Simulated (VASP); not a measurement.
# ZrPt3 (Pm-3m) in VASP: further runs, part 2 of 3

VASP 6.6.1. The steps go on from the part before.

## Step 3: Single point, r2SCAN

This run uses another cell than the first one, of 15.61 Å³/atom.

POSCAR

```
ZrPt3
1.0
    3.9676522500      0.0000000000      0.0000000000
    0.0000000000      3.9676522500      0.0000000000
    0.0000000000      0.0000000000      3.9676522500
Zr Pt
1 3
Direct
    0.0000000000      0.0000000000      0.0000000000
    0.0000000000      0.5000000000      0.5000000000
    0.5000000000      0.0000000000      0.5000000000
    0.5000000000      0.5000000000      0.0000000000
```

INCAR.step1

```
ALGO     = Normal         # electronic algorithm
EDIFF    = 1E-4           # SCF threshold, eV
ENCUT    = 520            # plane-wave cutoff, eV
GGA      = PE             # functional
ISMEAR   = -1             # smearing method
LASPH    = T              # aspherical terms in the spheres
LCHARG   = F              # write CHGCAR
LREAL    = F              # projectors in reciprocal space
LWAVE    = T              # write WAVECAR
NBANDS   = 29             # bands
NELM     = 60             # most SCF steps
PREC     = Accurate       # precision mode
SIGMA    = 0.1            # smearing width, eV
```

INCAR.step2

```
ALGO     = Normal         # electronic algorithm
EDIFF    = 1E-6           # SCF threshold, eV
ENCUT    = 520            # plane-wave cutoff, eV
ISIF     = 2              # what is computed and relaxed
ISMEAR   = -1             # smearing method
ISTART   = 1            
LASPH    = T              # aspherical terms in the spheres
LCHARG   = T              # write CHGCAR
LELF     = T              # ELF
LMIXTAU  = T            
LREAL    = F              # projectors in reciprocal space
LVHAR    = T            
LWAVE    = F              # write WAVECAR
METAGGA  = R2SCAN         # meta-GGA
NBANDS   = 29             # bands
NELM     = 60             # most SCF steps
PREC     = Accurate       # precision mode
SIGMA    = 0.1            # smearing width, eV
```

KPOINTS

```
k-points
0
Gamma
  8 8 8
```

Potentials or basis: VASP PAW PBE potentials, release 64 (Zr_sv, Pt).

The run is started by

```bash
> cat potpaw_PBE.64/Zr_sv/POTCAR potpaw_PBE.64/Pt/POTCAR > POTCAR
> cp INCAR.step1 INCAR
> mpirun -np 1 vasp_std > vasp.out
> cp INCAR.step2 INCAR
> mpirun -np 1 vasp_std > vasp.out
```

OUTCAR:

```text
EDIFF = 1E-6
   ENCUT = 520
   ISIF = 2
   ISMEAR = -1
   ISTART = 1
   LASPH = T
   LREAL = F
   METAGGA = R2SCAN
   NELM = 60
   PREC = Accurate

 ion  position               nearest neighbor table
   1  0.000  0.000  0.000-   2 2.81   3 2.81   4 2.81   2 2.81   3 2.81   2 2.81   4 2.81   2 2.81
                             3 2.81   4 2.81   3 2.81   4 2.81
   2  0.000  0.500  0.500-   1 2.81   3 2.81   4 2.81   1 2.81   4 2.81   1 2.81   3 2.81   1 2.81
                             3 2.81   4 2.81   4 2.81   3 2.81
   3  0.500  0.000  0.500-   1 2.81   2 2.81   4 2.81   1 2.81   4 2.81   2 2.81   4 2.81   4 2.81
                             1 2.81   2 2.81   1 2.81   2 2.81
   4  0.500  0.500  0.000-   1 2.81   2 2.81   3 2.81   2 2.81   3 2.81   1 2.81   3 2.81   3 2.81
                             1 2.81   2 2.81   2 2.81   1 2.81

  LATTYP: Found a simple cubic cell.
 ALAT       =     3.9676522500

  Lattice vectors:

 A1 = (   3.9676522500,   0.0000000000,   0.0000000000)
 A2 = (   0.0000000000,   3.9676522500,   0.0000000000)
 A3 = (   0.0000000000,   0.0000000000,   3.9676522500)

Analysis of symmetry for initial positions (statically):
=====================================================================
 Subroutine PRICEL returns:
 Original cell was already a primitive cell.

 Routine SETGRP: Setting up the symmetry group for a
 simple cubic supercell.

 Subroutine GETGRP returns: Found 48 space group operations
 (whereof 48 operations were pure point group operations)
 out of a pool of 48 trial point group operations.

The static configuration has the point symmetry O_h .

Analysis of symmetry for dynamics (positions and initial velocities):
=====================================================================
 Subroutine PRICEL returns:
 Original cell was already a primitive cell.

 Routine SETGRP: Setting up the symmetry group for a
 simple cubic supercell.

 Subroutine GETGRP returns: Found 48 space group operations
 (whereof 48 operations were pure point group operations)
 out of a pool of 48 trial point group operations.

The dynamic configuration has the point symmetry O_h .

 Subroutine INISYM returns: Found 48 space group operations
 (whereof 48 operations are pure point group operations),
 and found     1 'primitive' translations

----------------------------------------------------------------------------------------

                                     Primitive cell

  volume of cell :      62.4598

  direct lattice vectors                    reciprocal lattice vectors
     3.967652250  0.000000000  0.000000000     0.252038217  0.000000000  0.000000000
     0.000000000  3.967652250  0.000000000     0.000000000  0.252038217  0.000000000
     0.000000000  0.000000000  3.967652250     0.000000000  0.000000000  0.252038217

  length of vectors
     3.967652250  3.967652250  3.967652250     0.252038217  0.252038217  0.252038217

  position of ions in fractional coordinates (direct lattice)
     0.000000000  0.000000000  0.000000000
     0.000000000  0.500000000  0.500000000
     0.500000000  0.000000000  0.500000000
     0.500000000  0.500000000  0.000000000

  ion indices of the primitive-cell ions
   primitive index   ion index
                 1           1
                 2           2
[... 26 lines left out ...]

 Found     35 irreducible k-points:

 Following reciprocal coordinates:
            Coordinates               Weight
  0.000000  0.000000  0.000000      1.000000
  0.125000  0.000000  0.000000      6.000000
  0.250000  0.000000  0.000000      6.000000
  0.375000  0.000000  0.000000      6.000000
  0.500000  0.000000  0.000000      3.000000
  0.125000  0.125000  0.000000     12.000000
[... 16 lines left out ...]
  0.375000  0.375000  0.125000     24.000000
  0.500000  0.375000  0.125000     24.000000
 [... further k-points ...]
   k-points           NKPTS =     35   k-points in BZ     NKDIM =     35   number of bands    NBANDS=     29
   number of dos      NEDOS =    301   number of ions     NIONS =      4
   total plane-waves  NPLWV =  27000
   dimension x,y,z NGX =    30 NGY =   30 NGZ =   30
   dimension x,y,z NGXF=    60 NGYF=   60 NGZF=   60
   ions per type =               1   3
   NGX,Y,Z   is equivalent  to a cutoff of  12.57, 12.57, 12.57 a.u.
   NGXF,Y,Z  is equivalent  to a cutoff of  25.14, 25.14, 25.14 a.u.
 SYSTEM =  unknown system
   PREC   = accura    normal or accurate (medium, high low for compatibility)
   ISTART =      1    job   : 0-new  1-cont  2-samecut
   ICHARG =      0    charge: 1-file 2-atom 10-const
   ISPIN  =      1    spin polarized calculation?
   LNONCOLLINEAR =      F non collinear calculations
   LSORBIT =      F    spin-orbit coupling
   LASPH  =      T    aspherical Exc in radial PAW
   ENCUT  =  520.0 eV  38.22 Ry    6.18 a.u.   7.38  7.38  7.38*2*pi/ulx,y,z
   NELM   =     60;   NELMIN=  2; NELMDL=  0     # of ELM steps
   EDIFF  = 0.1E-05   stopping-criterion for ELM
   LREAL  =      F    real-space projection
   EDIFFG = 0.1E-04   stopping-criterion for IOM
   NSW    =      0    number of steps for IOM
   IBRION =     -1    ionic relax: 0-MD 1-quasi-New 2-CG
   NFREE  =      0    steps in history (QN), initial steepest desc. (CG)
   ISIF   =      2    stress and relaxation
   ISYM   =      2    0-nonsym 1-usesym 2-fastsym
   POTIM  = 0.5000    time-step for ionic-motion
   TEBEG  =    0.0;   TEEND  =   0.0 temperature during run
   PSTRESS=    0.0 pullay stress
   NELECT =      42.0000    total number of electrons
   NUPDOWN=      -1.0000    fix difference up-down
   EMIN   =  10.00;   EMAX   =-10.00  energy-range for DOS
   EFERMI =   0.00;   METHOD = LEGACY
   ISMEAR =    -1;   SIGMA  =   0.10  broadening in eV -4-tet -1-fermi 0-gaus
   EFERMI_NEDOS =   21; number of points for ismear=-14 and -15
   IALGO  =     38    algorithm
   IMIX   =      4    mixing-type and parameters
     AMIX     =   0.40;   BMIX     =  1.00
     AMIX_MAG =   1.60;   BMIX_MAG =  1.00
  volume/ion in A,a.u.               =      15.61       105.37
  Fermi-wavevector in a.u.,A,eV,Ry     =   1.434248  2.710336 27.988110  2.057068
  Thomas-Fermi vector in A             =   2.553678
   LORBIT       =      0    0 simple, 1 ext, 2 COOP (PROOUT), +10 PAW based schemes
   METAGGA = R2SCAN    functional components
   LHFCALC =     F    Hartree Fock is set to
   AEXX    =    0.0000 exact exchange contribution
   IVDW    =     0    specifies the selected vdW correction
   LEPSILON=     F    determine dielectric tensor
   LRPA    =     F    only Hartree local field effects (RPA)
 non-spin polarized calculation
  energy-cutoff  :      520.00
  volume of cell :       62.46
 maximum number of plane-waves:      1743
 NGX is ok and might be reduce to    30
   NGX = 15   NGY = 15   NGZ = 15

 number of electron      42.0000007 magnetization

 Free energy of the ion-electron system (eV)
  ---------------------------------------------------
  ext. energy  EPLUGINS =         0.00000000
  ---------------------------------------------------
  free energy    TOTEN  =      -181.62014730 eV

  energy without entropy =     -181.60021321  energy(sigma->0) =     -181.61018026

 E-fermi :  12.6001     XC(G=0): -14.3641

 val. band max:       12.5679335321   @ k =   0.5000   0.0000   0.0000
 cond. band min:      12.6003773624   @ k =   0.1250   0.1250   0.0000
 fundamental gap:      0.0324438303
 Fermi energy:        12.6001399905

 k-point     1 :       0.0000    0.0000    0.0000
  band No.  band energies     occupation
      1     -39.2123      2.00000
      2     -16.5532      2.00000
      3     -16.5532      2.00000
      4     -16.5532      2.00000
      5       1.8920      2.00000
      6       4.5727      2.00000
[... 757 lines left out ...]
     28      17.6328      0.00000
     29      20.5018      0.00000

 [... further k-points ...]

------------------------ aborting loop because EDIFF is reached ----------------------------------------

  FORCE on cell =-STRESS in cart. coord.  units (eV):
  Direction    XX          YY          ZZ          XY          YZ          ZX
  --------------------------------------------------------------------------------------
  -------------------------------------------------------------------------------------
  Total        4.4486602      4.4486602      4.4486602     -0.0000000     -0.0000000      0.0000000
  in kB      114.1140219    114.1140219    114.1140219     -0.0000000     -0.0000000      0.0000000
  external PRESSURE =     114.1140219 kB  Pullay stress =       0.0000000 kB

 VOLUME and BASIS-vectors are now :
 -----------------------------------------------------------------------------
  energy-cutoff  :      520.00
  volume of cell :       62.46
      direct lattice vectors                 reciprocal lattice vectors
     3.967652250  0.000000000  0.000000000     0.252038217  0.000000000  0.000000000
     0.000000000  3.967652250  0.000000000     0.000000000  0.252038217  0.000000000
     0.000000000  0.000000000  3.967652250     0.000000000  0.000000000  0.252038217

 POSITION                                       TOTAL-FORCE (eV/Angst)
 -----------------------------------------------------------------------------------
      0.00000      0.00000      0.00000         0.000000      0.000000      0.000000
      0.00000      1.98383      1.98383         0.000000      0.000000      0.000000
      1.98383      0.00000      1.98383         0.000000      0.000000      0.000000
      1.98383      1.98383      0.00000         0.000000      0.000000      0.000000
 -----------------------------------------------------------------------------------
    total drift:                                0.000000      0.000000     -0.000000

  FREE ENERGIE OF THE ION-ELECTRON SYSTEM (eV)
  ---------------------------------------------------
  free  energy   TOTEN  =      -181.6201473010 eV

  energy  without entropy=     -181.6002132124  energy(sigma->0) =     -181.61018026
```

Run time: 3.1 min. Hardware: 1 thread of Intel Xeon Platinum 8259CL at 2.50GHz (Skylake/Cascade Lake), shared host; peak memory 0.21 GiB.

Results:

```
Free energy            : -181.6201 eV
Pressure               : 11.4 GPa
Band gap on the k mesh : zero (bands 21 and 22 overlap by 2.01 eV)
```

Caveat: the cell stands under pressure; the PAW data sets were made with another functional, which shifts forces and pressure a little; spin-orbit coupling is left out, which moves the levels of the heavy elements.

## Step 4: Single point, r2SCAN

This run uses another cell than the first one, of 15.94 Å³/atom.

POSCAR

```
ZrPt3
1.0
    3.9950162400      0.0000000000      0.0000000000
    0.0000000000      3.9950162400      0.0000000000
    0.0000000000      0.0000000000      3.9950162400
Zr Pt
1 3
Direct
    0.0000000000      0.0000000000      0.0000000000
    0.0000000000      0.5000000000      0.5000000000
    0.5000000000      0.0000000000      0.5000000000
    0.5000000000      0.5000000000      0.0000000000
```

INCAR.step1

```
SYSTEM = ZrPt3
PREC = Accurate ; ENCUT = 520
ISMEAR = -1 ; SIGMA = 0.1
LREAL = .FALSE. ; LASPH = .TRUE.
NELM = 60 ; NBANDS = 29
GGA = PE ; ALGO = Normal
EDIFF = 1E-4 ; LWAVE = .TRUE.
LCHARG = .FALSE.
```

INCAR.step2

```
SYSTEM = ZrPt3
PREC = Accurate ; ENCUT = 520
EDIFF = 1E-6 ; ISMEAR = -1
SIGMA = 0.1 ; LREAL = .FALSE.
LASPH = .TRUE. ; NELM = 60
ALGO = Normal ; ISIF = 2
LWAVE = .FALSE. ; LCHARG = .TRUE.
METAGGA = R2SCAN ; LMIXTAU = .TRUE.
LELF = .TRUE. ; LVHAR = .TRUE.
NBANDS = 29 ; ISTART = 1
```

KPOINTS

```
Automatic mesh
0
G
  8 8 8
  0 0 0
```

The run is started by

```bash
> cat potpaw_PBE.64/Zr_sv/POTCAR potpaw_PBE.64/Pt/POTCAR > POTCAR
> cp INCAR.step1 INCAR
> mpirun -np 1 vasp_std > vasp.out
> cp INCAR.step2 INCAR
> mpirun -np 1 vasp_std > vasp.out
```

It took 3.1 min on 1 thread of Intel Xeon Platinum 8259CL at 2.50GHz (Skylake/Cascade Lake), shared host; peak memory 0.2 GiB.

It converged, with:

```
Free energy            : -181.6891 eV
Pressure               : 5.6 GPa
Band gap on the k mesh : zero (bands 21 and 22 overlap by 1.99 eV)
```

Levels at points of the mesh, in eV from the Fermi level:
```
           k point  band 18  band 19  band 20  band 21  band 22  band 23  band 24  band 25
(0.00, 0.00, 0.00)    -0.60    -0.60    -0.60     1.51     1.51     1.51     2.24     2.24
(0.50, 0.00, 0.00)    -3.22    -3.22    -2.01    -0.59    -0.02    -0.02     1.35     1.55
(0.50, 0.50, 0.00)    -3.60    -3.10    -3.07    -2.73     0.76     0.76     0.91     0.91
(0.50, 0.50, 0.50)    -1.09    -1.09    -1.09    -0.48    -0.48    -0.48     1.43     1.43
```

Caveat: the cell stands under pressure; the PAW data sets were made with another functional, which shifts forces and pressure a little; spin-orbit coupling is left out, which moves the levels of the heavy elements.

(Part 2 of 3 ends here.)

The gap in the log of VASP goes by the Fermi energy; the results here count the filled bands.